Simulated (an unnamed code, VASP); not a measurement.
# MoP: VASP beside the unnamed code, part 2 of 2

Aim: how closely do two programs agree when they are given the same cell, functional and k mesh? The structure shown comes from an earlier run, which isn't shown and may have moved the atoms alone.

VASP 6.6.1 and the unnamed code.

So far: Set-up; the unnamed code: elastic constants, LDA.

## Step 3: VASP: elastic constants, LDA

Level of this step: LDA; plane waves and PAW (Mo_sv, P) (VASP).

The same cell, functional (in two slightly different forms), mesh and smearing now go to VASP, with its own data sets.

Lines of VASP's logs that name or quote its potential files are left out.

The input, INCAR:

```
SYSTEM = MoP
PREC = Accurate
ENCUT = 500
EDIFF = 1E-08
NELM = 120
ISMEAR = 0
SIGMA = 0.1
LREAL = .FALSE.
ALGO = Normal
GGA = PW92
NBANDS = 15
LASPH = .TRUE.
LORBIT = 11
LWAVE = .FALSE.
LCHARG = .FALSE.
ISIF = 3
IBRION = 6
NFREE = 2
POTIM = 0.015
NSW = 1
GGA_COMPAT = .FALSE.
KPAR = 2
```

The input, POSCAR:

```
MoP
1.0
    3.1945777795      0.0000000000      0.0000000000
   -1.5972888897      2.7665855114      0.0000000000
    0.0000000000      0.0000000000      3.1575379226
Mo P
1 1
Direct
    0.0000000000      0.0000000000      0.0000000000
    0.3333333333      0.6666666667      0.5000000000
```

The input, KPOINTS:

```
Automatic mesh
0
Gamma
9 9 8
0 0 0
```

PAW data sets: Mo_sv and P (LDA family, release 64).

Command:

```console
mpirun -np 2 vasp_std
```

Numbers of over 12 decimals in the logs are rounded to 6 here.

Output:

```text
[banner, memory and clock lines left out]
running    2 mpi-ranks, on    1 nodes
 distrk:  each k-point on    1 cores,    2 groups
 distr:  one band on    1 cores,    1 groups

 POSCAR found type information on POSCAR MoP
 POSCAR found :  2 types and       2 ions
|                                                                             |
|               ----> ADVICE to this user running VASP <----                  |
|                                                                             |
|     You enforced a specific xc type in the INCAR file but a different       |
|     [... a line on the potential file left out ...]
|     I HOPE YOU KNOW WHAT YOU ARE DOING!                                     |
|                                                                             |

 LDA part: xc-table for (Slater(with rela. corr.)+PW92), standard interpolation
 POSCAR, INCAR and KPOINTS ok, starting setup
 FFT: planning ... GRIDC
 FFT: planning ... GRID_SOFT
 FFT: planning ... GRID
 WAVECAR not read
 entering main loop
       N       E                     dE             d eps       ncg     rms          rms(c)
DAV:   1     0.123741967100E+03    0.12374E+03   -0.96951E+03  1800   0.118E+03
DAV:   2    -0.180167654216E+02   -0.14176E+03   -0.13847E+03  2213   0.337E+02
DAV:   3    -0.207046643614E+02   -0.26879E+01   -0.26662E+01  2115   0.458E+01
DAV:   4    -0.207173322179E+02   -0.12668E-01   -0.12665E-01  2290   0.357E+00
DAV:   5    -0.207174440711E+02   -0.11185E-03   -0.11185E-03  2087   0.315E-01    0.237E+01
DAV:   6    -0.197759330389E+02    0.94151E+00   -0.39189E+00  2031   0.178E+01    0.536E+00
DAV:   7    -0.197309208433E+02    0.45012E-01   -0.19272E-01  1891   0.425E+00    0.439E+00
DAV:   8    -0.197155655728E+02    0.15355E-01   -0.35271E-02  2248   0.139E+00    0.579E-01
DAV:   9    -0.197152635324E+02    0.30204E-03   -0.98142E-04  1947   0.247E-01    0.222E-01
DAV:  10    -0.197152144850E+02    0.49047E-04   -0.22668E-04  2199   0.144E-01    0.393E-02
DAV:  11    -0.197152135939E+02    0.89107E-06   -0.89235E-06  2010   0.292E-02    0.147E-02
DAV:  12    -0.197152136256E+02   -0.31705E-07   -0.35735E-07  2234   0.510E-03    0.165E-03
DAV:  13    -0.197152136180E+02    0.76539E-08   -0.21970E-08  1954   0.133E-03
   1 F= -.19715214E+02 E0= -.19712400E+02  d E =-.562731E-02
[... from here on, the cycles between the ionic steps are left out ...]
   2 F= -.19707077E+02 E0= -.19704223E+02  d E =-.570796E-02
   3 F= -.19707758E+02 E0= -.19705099E+02  d E =-.531669E-02
  13 F= -.19711545E+02 E0= -.19708721E+02  d E =-.564799E-02
  14 F= -.19713576E+02 E0= -.19710787E+02  d E =-.557833E-02
  15 F= -.19713576E+02 E0= -.19710787E+02  d E =-.557832E-02
  16 F= -.19713566E+02 E0= -.19710753E+02  d E =-.562504E-02
  17 F= -.19713566E+02 E0= -.19710753E+02  d E =-.562504E-02
  18 F= -.19713574E+02 E0= -.19710785E+02  d E =-.557833E-02
  19 F= -.19713574E+02 E0= -.19710785E+02  d E =-.557832E-02
  20 F= -.19713566E+02 E0= -.19710753E+02  d E =-.562504E-02
 Finite differences progress:
  Degree of freedom:  10/ 10
  Displacement:        1/  2
  Total:              19/ 20
 bond charge predicted
       N       E                     dE             d eps       ncg     rms          rms(c)
DAV:   1    -0.197137596478E+02   -0.19377E-03   -0.34306E-01  2521   0.275E+00    0.238E-01
DAV:   2    -0.197137453536E+02    0.14294E-04   -0.99196E-03  2906   0.734E-01    0.783E-02
DAV:   3    -0.197135664434E+02    0.17891E-03   -0.53608E-04  2766   0.165E-01    0.280E-02
DAV:   4    -0.197135673742E+02   -0.93082E-06   -0.57509E-05  2948   0.616E-02    0.188E-02
DAV:   5    -0.197135660310E+02    0.13433E-05   -0.14636E-06  2815   0.150E-02    0.327E-03
DAV:   6    -0.197135658775E+02    0.15349E-06   -0.49712E-07  2948   0.525E-03    0.130E-03
DAV:   7    -0.197135658795E+02   -0.20063E-08   -0.58720E-08  2654   0.250E-03
  21 F= -.19713566E+02 E0= -.19710753E+02  d E =-.562504E-02
 Finite differences progress:
  Degree of freedom:  10/ 10
  Displacement:        2/  2
  Total:              20/ 20
```

OUTCAR, selected parts (step 3):

```text
ion  position               nearest neighbor table
   1  0.000  0.000  0.000-   2 2.43   2 2.43   2 2.43   2 2.43   2 2.43   2 2.43
   2  0.333  0.667  0.500-   1 2.43   1 2.43   1 2.43   1 2.43   1 2.43   1 2.43

  LATTYP: Found a hexagonal cell.
 ALAT       =     3.1945777795
 C/A-ratio  =     0.9884053983

 Subroutine GETGRP returns: Found 12 space group operations
 (whereof 12 operations were pure point group operations)

The static configuration has the point symmetry D_3h.

 Found     60 irreducible k-points:

   k-points           NKPTS =     60   k-points in BZ     NKDIM =     60   number of bands    NBANDS=     15

   dimension x,y,z NGX =    24 NGY =   24 NGZ =   24
   dimension x,y,z NGXF=    48 NGYF=   48 NGZF=   48

   ENCUT  =  500.0 eV  36.75 Ry    6.06 a.u.   5.82  5.82  5.76*2*pi/ulx,y,z

   NELECT =      19.0000    total number of electrons

 k-points in reciprocal lattice and weights: Automatic mesh
   0.00000000  0.00000000  0.00000000       0.002
   0.11111111 -0.00000000  0.00000000       0.009
   0.22222222  0.00000000  0.00000000       0.009
   0.33333333 -0.00000000  0.00000000       0.009
   0.44444444  0.00000000  0.00000000       0.009
   0.11111111  0.11111111  0.00000000       0.009
   0.22222222  0.11111111  0.00000000       0.019
   0.33333333  0.11111111  0.00000000       0.019
   0.44444444  0.11111111  0.00000000       0.009
[...]
0.33333333  0.22222222  0.50000000       0.019
   0.33333333  0.33333333  0.50000000       0.003

 average (electrostatic) potential at core
       1 -69.5588       2 -77.9650

 E-fermi :  12.2624

 k-point     1 :       0.0000    0.0000    0.0000
  band No.  band energies     occupation
    ...
      5      -1.7958      2.00000
      6       7.8759      2.00000
      7       8.8444      2.00000
      8       8.8444      2.00000
      9      11.6234      2.00000
     10      12.5564      0.00003
     11      12.5564      0.00003
     12      16.5148      0.00000
     13      16.5148      0.00000
     14      17.8675      0.00000
    ...

 k-point     2 :       0.1111   -0.0000    0.0000
  band No.  band energies     occupation
    ...
      5      -1.5619      2.00000
      6       7.7387      2.00000
      7       8.6726      2.00000
      8       9.0492      2.00000
      9      10.5887      2.00000
     10      12.4616      0.00486
     11      13.7628      0.00000
     12      15.6252      0.00000
     13      16.0835      0.00000
     14      18.6261      0.00000
    ...

 k-point     3 :       0.2222    0.0000    0.0000
  band No.  band energies     occupation
    ...
      6       6.9236      2.00000
      7       8.7592      2.00000
      8       9.4766      2.00000
      9       9.6083      2.00000
     10      12.2338      1.31449
     11      14.2907      0.00000
     12      15.2680      0.00000
     13      15.2979      0.00000
     14      19.4918      0.00000
     15      21.6800      0.00000

  Total       -0.0357148     -0.0357148     -0.0001688     -0.0000000      0.0000000     -0.0000000
  in kB       -2.0504651     -2.0504651     -0.0096922     -0.0000000      0.0000000     -0.0000000
  external PRESSURE =      -1.3702074 kB  Pullay stress =       0.0000000 kB

  energy-cutoff  :      500.00
  volume of cell :       27.91
      direct lattice vectors                 reciprocal lattice vectors
     3.194577779  0.000000000  0.000000000     0.313030412  0.180728193  0.000000000
    -1.597288890  2.766585511  0.000000000     0.000000000  0.361456386  0.000000000
     0.000000000  0.000000000  3.157537923     0.000000000  0.000000000  0.316702451

 POSITION                                       TOTAL-FORCE (eV/Angst)
 -----------------------------------------------------------------------------------
      0.00000      0.00000      0.00000        -0.000000      0.000000     -0.219615
     -0.00000      1.84439      1.56377         0.000000     -0.000000      0.219615
 -----------------------------------------------------------------------------------
    total drift:                               -0.000000     -0.000000      0.000157

  FREE ENERGIE OF THE ION-ELECTRON SYSTEM (eV)
  ---------------------------------------------------
  free  energy   TOTEN  =       -19.7135658795 eV

  energy  without entropy=      -19.7079408412  energy(sigma->0) =      -19.71075336

  SYMMETRIZED ELASTIC MODULI (kBar)
 Direction    XX          YY          ZZ          XY          YZ          ZX
 --------------------------------------------------------------------------------
 XX        3989.0303   1129.8886   1733.0937      0.0000     -0.0000     -0.0000
 YY        1129.8886   3989.0303   1733.0937      0.0000      0.0000     -0.0000
 ZZ        1733.0937   1733.0937   5310.0944      0.0000     -0.0000      0.0000
 XY           0.0000      0.0000      0.0000   1429.5708      0.0000      0.0000
 YZ          -0.0000      0.0000     -0.0000      0.0000   1880.1945      0.0000
 ZX           0.0000      0.0000      0.0000     -0.0000      0.0000   1880.1945
 --------------------------------------------------------------------------------

 Eigenvectors and eigenvalues of the dynamical matrix
 ----------------------------------------------------

   1 f  =   12.371196 THz    77.730514 2PiTHz  412.658665 cm-1    51.163131 meV
             X         Y         Z           dx          dy          dz
      0.000000  0.000000  0.000000    -0.388714   -0.304778   -0.000000
     -0.000000  1.844390  1.578769     0.684243    0.536492    0.000000

   2 f  =   12.371196 THz    77.730514 2PiTHz  412.658665 cm-1    51.163131 meV
             X         Y         Z           dx          dy          dz
      0.000000  0.000000  0.000000    -0.304778    0.388714   -0.000000
     -0.000000  1.844390  1.578769     0.536492   -0.684243    0.000000

   3 f  =   12.363620 THz    77.682917 2PiTHz  412.405980 cm-1    51.131802 meV
             X         Y         Z           dx          dy          dz
      0.000000  0.000000  0.000000     0.000000   -0.000000   -0.494069
     -0.000000  1.844390  1.578769    -0.000000    0.000000    0.869423

   4 f/i=    0.000706 THz     0.004437 2PiTHz    0.023554 cm-1     0.002920 meV
             X         Y         Z           dx          dy          dz
      0.000000  0.000000  0.000000     0.000000   -0.000000   -0.869423
     -0.000000  1.844390  1.578769    -0.000000    0.000000   -0.494069

   5 f/i=    0.000961 THz     0.006037 2PiTHz    0.032048 cm-1     0.003974 meV
             X         Y         Z           dx          dy          dz
      0.000000  0.000000  0.000000    -0.254024    0.831555   -0.000000
     -0.000000  1.844390  1.578769    -0.144310    0.472401    0.000000

   6 f/i=    0.000961 THz     0.006037 2PiTHz    0.032048 cm-1     0.003974 meV
             X         Y         Z           dx          dy          dz
      0.000000  0.000000  0.000000    -0.831555   -0.254024    0.000000
     -0.000000  1.844390  1.578769    -0.472401   -0.144310    0.000000

 ELASTIC MODULI CONTR FROM IONIC RELAXATION (kBar)
 Direction    XX          YY          ZZ          XY          YZ          ZX
 --------------------------------------------------------------------------------
 XX        -220.9973    220.9973     -0.0000     -0.0000      0.0000     -0.0000
 YY         220.9973   -220.9973      0.0000     -0.0000     -0.0000      0.0000
 ZZ          -0.0000      0.0000     -0.0000      0.0000      0.0000     -0.0000
 XY          -0.0000     -0.0000      0.0000   -220.9973     -0.0000      0.0000
 YZ           0.0000     -0.0000      0.0000     -0.0000     -0.0000      0.0000
 ZX          -0.0000      0.0000     -0.0000      0.0000      0.0000     -0.0000
 --------------------------------------------------------------------------------

 TOTAL ELASTIC MODULI (kBar)
 Direction    XX          YY          ZZ          XY          YZ          ZX
 --------------------------------------------------------------------------------
 XX        3768.0330   1350.8860   1733.0937      0.0000     -0.0000     -0.0000
 YY        1350.8860   3768.0330   1733.0937      0.0000      0.0000     -0.0000
 ZZ        1733.0937   1733.0937   5310.0944      0.0000     -0.0000     -0.0000
 XY           0.0000      0.0000      0.0000   1208.5735      0.0000      0.0000
 YZ          -0.0000     -0.0000     -0.0000     -0.0000   1880.1945      0.0000
 ZX           0.0000      0.0000     -0.0000     -0.0000      0.0000   1880.1945
 --------------------------------------------------------------------------------

 total charge
# of ion       s       p       d       tot
------------------------------------------
    1        2.284   6.206   4.204  12.694
    2        1.018   1.535   0.000   2.553
--------------------------------------------------
tot          3.302   7.741   4.204  15.247

[... 3 further parts left out ...]
```

CONTCAR:

```
MoP
   1.00000000000000
     3.1945777794999999    0.0000000000000000    0.0000000000000000
    -1.5972888896999999    2.7665855114000002    0.0000000000000000
     0.0000000000000000    0.0000000000000000    3.1575379226000000
  Mo              P
     1     1
Direct
     0.0000000000000000    0.0000000000000000    0.0000000000000000
     0.3333333332999970    0.6666666667000029    0.4952494632312607
```

Levels, forces or a CONTCAR printed for this step are those of its last displaced cell, not of the structure at rest.

## Step 4: Comparison

Known differences besides the potentials themselves: the cutoff is 260 eV in the unnamed code and 500 eV in VASP; VASP's log shows a relativistic correction to its local exchange, the unnamed code's none; VASP takes each elastic constant from one size of strain, the unnamed code from those that its log lists; the unnamed code's log warns that its cutoff lies below the recommended one. Total energies have different zeros and are not compared.

Compared:

```csv
quantity,unnamed code,VASP,difference
C11 (GPa),347.0,376.8,-7.90 %
C22 (GPa),347.0,376.8,-7.90 %
C33 (GPa),516.2,531.0,-2.79 %
C12 (GPa),124.9,135.1,-7.55 %
C13 (GPa),164.1,173.3,-5.29 %
C23 (GPa),164.1,173.3,-5.29 %
C44 (GPa),181.5,188.0,-3.45 %
C55 (GPa),181.5,188.0,-3.45 %
C66 (GPa),111.1,120.9,-8.10 %
```

## Step 5: Summary of results

* difference in C66 (elastic constants, LDA): -8.1 %

The difference in C66 is -8.1 % (elastic constants, LDA), beyond the 5 % picked in this series as the mark of a large difference. What causes the difference of the elastic constants, LDA pair stays open here; the unnamed code's own log doubts the convergence of this run. How closely two codes agree says nothing of how well the functional describes the real material.

[Lines on the potential files, build, host, timing and source positions are cut from VASP's logs without a mark.]

[Logs are printed without paths, hosts, clocks, repeated set-up lines and the standing remarks that a program may print on its own settings, such as how far it seeks lower states.]

[Hosts, paths, dates, database ids (printed as entryN), source tags and the programs' standing remarks are cut or masked in the printed files.]

[VASP runs that did not converge can be left out without a line of their own.]
